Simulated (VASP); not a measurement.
# KAlP4H4O14 (P-1) in VASP: electric field gradients with PBE

Aim: the electric field gradients of KAlP4H4O14 with PBE.

All numbers are computed with VASP 6.6.1; they aren't measurements. Logs are shortened: lines on timing, memory, paths and dates and some standing lists are left out, and cuts for length are marked.

## 1. Starting point

The typed cell holds 24 atoms: a = 4.956 Å, b = 7.558 Å, c = 7.870 Å, α = 81.68°, β = 83.66°, γ = 73.92°.

The cell comes from a database or a generator and needn't be the stable form of this composition.

## 2. Electric field gradients, PBE

Input file INCAR:

```
SYSTEM = KAlP4H4O14
PREC = Accurate
ENCUT = 520
EDIFF = 1E-8
ISMEAR = -1
SIGMA = 0.02
LREAL = Auto
LASPH = .TRUE.
NELM = 100
ALGO = Fast
ISIF = 2
LWAVE = .FALSE.
LCHARG = .FALSE.
GGA = PE
LEFG = .TRUE.
NBANDS = 78
```

Input file KPOINTS:

```
Automatic mesh
0
G
  5 3 3
  0 0 0
```

Input file POSCAR:

```
KAlP4H4O14
1.0
    4.9559000000      0.0000000000      0.0000000000
    2.0937600000      7.2625260000      0.0000000000
    0.8692870000      0.9342590000      7.7657650000
K Al H P O
1 1 4 4 14
Direct
    0.0000000000      0.0000000000      0.0000000000
    0.0000000000      0.5000000000      0.0000000000
    0.1275910000      0.7822740000      0.4107260000
    0.8724090000      0.2177260000      0.5892740000
    0.3137910000      0.9980050000      0.6215090000
    0.6862090000      0.0019950000      0.3784910000
    0.4194500000      0.6046630000      0.2251530000
    0.5805500000      0.3953370000      0.7748470000
    0.3131030000      0.2363370000      0.3160300000
    0.6868970000      0.7636630000      0.6839700000
    0.1657530000      0.1646820000      0.4781320000
    0.8342470000      0.8353180000      0.5218680000
    0.1617220000      0.2800400000      0.1511930000
    0.8382780000      0.7199600000      0.8488070000
    0.2397850000      0.6280910000      0.0738660000
    0.7602150000      0.3719090000      0.9261340000
    0.3789670000      0.4260460000      0.3538570000
    0.6210330000      0.5739540000      0.6461430000
    0.2724950000      0.4116170000      0.8219960000
    0.7275050000      0.5883830000      0.1780040000
    0.3075290000      0.7727030000      0.3320010000
    0.6924710000      0.2272970000      0.6679990000
    0.3901980000      0.9025170000      0.7217040000
    0.6098020000      0.0974830000      0.2782960000
```

Potentials or basis: VASP PAW PBE potentials, release 64 (K_sv, Al, H, P, O).

Command:

```sh
$ cat potpaw_PBE.64/K_sv/POTCAR potpaw_PBE.64/Al/POTCAR potpaw_PBE.64/H/POTCAR potpaw_PBE.64/P/POTCAR potpaw_PBE.64/O/POTCAR > POTCAR
$ mpirun -np 1 vasp_std > vasp.out
```

OUTCAR:

```text
SYSTEM = KAlP4H4O14
   PREC = Accurate
   ENCUT = 520
   EDIFF = 1E-8
   ISMEAR = -1
   LREAL = Auto
   LASPH = .TRUE.
   NELM = 100
   ISIF = 2
   GGA = PE

 ion  position               nearest neighbor table
   1  0.000  0.000  0.000-  15 2.74  16 2.74  23 2.80  24 2.80
   2  0.000  0.500  0.000-  19 1.89  20 1.89  15 1.91  16 1.91  13 1.93  14 1.93
   3  0.128  0.782  0.411-  21 1.02
   4  0.872  0.218  0.589-  22 1.02
   5  0.314  0.998  0.622-  23 1.02
   6  0.686  0.002  0.378-  24 1.02
   7  0.419  0.605  0.225-  20 1.51  15 1.53  21 1.56  17 1.61   9 2.95
   8  0.581  0.395  0.775-  19 1.51  16 1.53  22 1.56  18 1.61  10 2.95
   9  0.313  0.236  0.316-  11 1.51  13 1.52  24 1.58  17 1.63   7 2.95
  10  0.687  0.764  0.684-  12 1.51  14 1.52  23 1.58  18 1.63   8 2.95
  11  0.166  0.165  0.478-   9 1.51
  12  0.834  0.835  0.522-  10 1.51
  13  0.162  0.280  0.151-   9 1.52   2 1.93
  14  0.838  0.720  0.849-  10 1.52   2 1.93
  15  0.240  0.628  0.074-   7 1.53   2 1.91   1 2.74
  16  0.760  0.372  0.926-   8 1.53   2 1.91   1 2.74
  17  0.379  0.426  0.354-   7 1.61   9 1.63
  18  0.621  0.574  0.646-   8 1.61  10 1.63
  19  0.272  0.412  0.822-   8 1.51   2 1.89
  20  0.728  0.588  0.178-   7 1.51   2 1.89
  21  0.308  0.773  0.332-   3 1.02   7 1.56
  22  0.692  0.227  0.668-   4 1.02   8 1.56
  23  0.390  0.903  0.722-   5 1.02  10 1.58   1 2.80
  24  0.610  0.097  0.278-   6 1.02   9 1.58   1 2.80

  LATTYP: Found a triclinic cell.
 ALAT       =    10.1213630513
 B/A-ratio  =     0.4896474887
 C/A-ratio  =     1.7093061614
 COS(alpha) =     0.0058326032
 COS(beta)  =     0.6452424873
 COS(gamma) =     0.6965129068

  Lattice vectors:

 A1 = (  -7.0496600000,  -7.2625260000,   0.0000000000)
 A2 = (  -4.9559000000,   0.0000000000,   0.0000000000)
 A3 = (  -0.1009070000, -15.4593110000,  -7.7657650000)

Analysis of symmetry for initial positions (statically):
=====================================================================
[... 228 lines left out ...]
      4     -19.6525      2.00000
      5     -19.6333      2.00000
      6     -18.5609      2.00000
[... 1714 lines left out ...]
     71       9.9858      0.00000
     72      10.0540      0.00000
 [bands above 72 left out]

------------------------ aborting loop because EDIFF is reached ----------------------------------------

  FORCE on cell =-STRESS in cart. coord.  units (eV):
  Direction    XX          YY          ZZ          XY          YZ          ZX
  --------------------------------------------------------------------------------------
  -------------------------------------------------------------------------------------
  Total        0.1257894     -0.1232526      0.2101595      0.1214825      0.2364121     -0.2627841
  in kB        0.7210415     -0.7064999      1.2046617      0.6963538      1.3551449     -1.5063128
  external PRESSURE =       0.4064011 kB  Pullay stress =       0.0000000 kB

 VOLUME and BASIS-vectors are now :
 -----------------------------------------------------------------------------
  energy-cutoff  :      520.00
  volume of cell :      279.51
      direct lattice vectors                 reciprocal lattice vectors
     4.955900000  0.000000000  0.000000000     0.201779697 -0.058172357 -0.015588473
     2.093760000  7.262526000  0.000000000     0.000000000  0.137693139 -0.016565149
     0.869287000  0.934259000  7.765765000     0.000000000  0.000000000  0.128770314

 POSITION                                       TOTAL-FORCE (eV/Angst)
 -----------------------------------------------------------------------------------
      0.00000      0.00000      0.00000         0.000000      0.000000      0.000000
      1.04688      3.63126      0.00000         0.000000      0.000000      0.000000
      2.62726      6.06501      3.18960        -0.059348     -0.056084      0.035803
      5.29169      2.13178      4.57616         0.059348      0.056084     -0.035803
      4.18497      7.82869      4.82649         0.078612     -0.008735     -0.051371
      3.73398      0.36810      2.93927        -0.078612      0.008735      0.051371
[... 16 lines left out ...]
      4.45080      7.22881      5.60458        -0.045694      0.067995     -0.058202
      3.46814      0.96797      2.16118         0.045694     -0.067995      0.058202
 -----------------------------------------------------------------------------------
    total drift:                                0.000000      0.000000      0.000000

  FREE ENERGIE OF THE ION-ELECTRON SYSTEM (eV)
  ---------------------------------------------------
  free  energy   TOTEN  =      -158.3328265417 eV

  energy  without entropy=     -158.3328265417  energy(sigma->0) =     -158.33282654

 Electric field gradients (V/A^2)
---------------------------------------------------------------------
 ion       V_xx      V_yy      V_zz      V_xy      V_xz      V_yz
---------------------------------------------------------------------
   1      19.574   -26.471     6.897     3.996     5.625   -10.474
   2      -4.217     5.961    -1.744     2.356     1.071    -4.100
   3      10.153   -10.466     0.314    -3.560   -17.272     3.369
   4      10.153   -10.466     0.314    -3.560   -17.272     3.369
   5      -9.508    -0.184     9.691    -7.297     6.337   -16.277
   6      -9.508    -0.184     9.691    -7.297     6.337   -16.277
[... 16 lines left out ...]
  23     -13.224    20.780    -7.556  -102.936     7.627   -43.381
  24     -13.224    20.780    -7.556  -102.936     7.627   -43.381
---------------------------------------------------------------------

 Electric field gradients after diagonalization (V/A^2)
 (convention: |V_zz| > |V_xx| > |V_yy|)
----------------------------------------------------------------------
 ion       V_xx      V_yy      V_zz     asymmetry (V_yy - V_xx)/ V_zz
----------------------------------------------------------------------
   1      21.710     8.368   -30.078       0.444
   2      -5.950    -2.038     7.989       0.490
   3     -12.893   -10.990    23.883       0.080
   4     -12.893   -10.990    23.883       0.080
   5     -14.210   -10.189    24.399       0.165
   6     -14.210   -10.189    24.399       0.165
[... 16 lines left out ...]
  23    -105.953   -13.717   119.671       0.771
  24    -105.953   -13.717   119.671       0.771
----------------------------------------------------------------------

           NMR quadrupolar parameters

 Cq : quadrupolar parameter    Cq=e*Q*V_zz/h
 eta: asymmetry parameters     (V_yy - V_xx)/ V_zz
 Q  : nuclear electric quadrupole moment in mb (millibarn)
----------------------------------------------------------------------
 ion       Cq(MHz)       eta       Q (mb)
----------------------------------------------------------------------
   1      -0.073       0.444       1.000
   2       0.019       0.490       1.000
   3       0.058       0.080       1.000
   4       0.058       0.080       1.000
   5       0.059       0.165       1.000
   6       0.059       0.165       1.000
[... 16 lines left out ...]
  23       0.289       0.771       1.000
  24       0.289       0.771       1.000
----------------------------------------------------------------------
```

OSZICAR:

```text
N       E                     dE             d eps       ncg     rms          rms(c)
DAV:   1     0.824886895171E+03    0.82489E+03   -0.63713E+04  3588   0.145E+03
DAV:   2    -0.115234561382E+03   -0.94012E+03   -0.91619E+03  4368   0.345E+02
DAV:   3    -0.176170660711E+03   -0.60936E+02   -0.60649E+02  4664   0.934E+01
[... 21 lines left out ...]
RMM:  25    -0.158332826447E+03   -0.91361E-07   -0.64970E-07  6206   0.195E-03    0.135E-04
RMM:  26    -0.158332826488E+03   -0.41433E-07   -0.35958E-07  5741   0.143E-03    0.960E-05
RMM:  27    -0.158332826518E+03   -0.29477E-07   -0.21631E-07  5025   0.106E-03    0.112E-04
RMM:  28    -0.158332826533E+03   -0.15449E-07   -0.12113E-07  4264   0.777E-04    0.947E-05
RMM:  29    -0.158332826542E+03   -0.86893E-08   -0.73550E-08  3723   0.583E-04
   1 F= -.15833283E+03 E0= -.15833283E+03  d E =-.142409E-12
```

stdout:

```text
POSCAR found type information on POSCAR K AlH P O
 POSCAR found :  5 types and      24 ions
 scaLAPACK will be used
 LDA part: xc-table for (Slater+PW92), standard interpolation
 POSCAR, INCAR and KPOINTS ok, starting setup
 FFT: planning ... GRIDC
[... 102 lines left out ...]
 num prob WARNING in EDDRMM: call to ZHEGV failed, returncode =   8  4     43
 num prob  num prob WARNING in EDDRMM: call to ZHEGV failed, returncode =   8  4     28
 num prob  num prob WARNING in EDDRMM: call to ZHEGV failed, returncode =   8  4     54
 num prob  num prob WARNING in EDDRMM: call to ZHEGV failed, returncode =   8  4     30
 num prob  num prob WARNING in EDDRMM: call to ZHEGV failed, returncode =   8  4     58
WARNING in EDDRMM: call to ZHEGV failed, returncode =   8  4     55
 num prob WARNING in EDDRMM: call to ZHEGV failed, returncode =   8  4     38
 num prob  num prob  num prob WARNING in EDDRMM: call to ZHEGV failed, returncode =   8  4     22
WARNING in EDDRMM: call to ZHEGV fa
```

Run time: 14 min. Hardware: 1 thread of AMD EPYC 9R45 (Zen 5), shared host; peak memory 0.53 GiB.

Results:

```
Free energy            : -158.3328 eV
Pressure               : 0.0 GPa
Largest force          : 0.325 eV/Å
Band gap on the k mesh : 5.66 eV, indirect (least direct gap 5.73 eV)
```

Forces on the atoms (eV/Å):
```
K    0.000  0.000  0.000
Al   0.000  0.000  0.000
H   -0.059 -0.056  0.036
H    0.059  0.056 -0.036
H    0.079 -0.009 -0.051
H   -0.079  0.009  0.051
P   -0.257 -0.182 -0.079
P    0.257  0.182  0.079
P    0.028  0.087 -0.060
P   -0.028 -0.087  0.060
O   -0.105 -0.037  0.209
O    0.105  0.037 -0.209
O    0.005  0.027  0.015
O   -0.005 -0.027 -0.015
O   -0.064  0.019 -0.008
O    0.064 -0.019  0.008
O   -0.039 -0.035  0.014
O    0.039  0.035 -0.014
O   -0.047 -0.040  0.016
O    0.047  0.040 -0.016
O   -0.100  0.010  0.097
O    0.100 -0.010 -0.097
O   -0.046  0.068 -0.058
O    0.046 -0.068  0.058
```

Electric field gradients, principal values (V/Å²):
```
atom      Vxx       Vyy      Vzz
 1 K    8.368    21.710  -30.078
2 Al   -2.038    -5.950    7.989
 3 H  -10.990   -12.893   23.883
 4 H  -10.990   -12.893   23.883
 5 H  -10.189   -14.210   24.399
 6 H  -10.189   -14.210   24.399
 7 P   -7.380   -42.362   49.742
 8 P   -7.380   -42.362   49.742
 9 P   -0.433   -54.786   55.220
10 P   -0.433   -54.786   55.220
11 O  -30.801   -60.774   91.576
12 O  -30.801   -60.774   91.576
13 O  -35.348   -63.338   98.686
14 O  -35.348   -63.338   98.686
15 O  -33.714   -64.145   97.859
16 O  -33.714   -64.145   97.859
17 O  -39.256   -93.552  132.808
18 O  -39.256   -93.552  132.808
19 O  -45.796   -53.108   98.904
20 O  -45.796   -53.108   98.904
21 O  -18.729  -100.075  118.803
22 O  -18.729  -100.075  118.803
23 O  -13.717  -105.953  119.671
24 O  -13.717  -105.953  119.671
```

Caveat: an odd mesh through Γ misses points on the zone boundary, where band edges often lie.
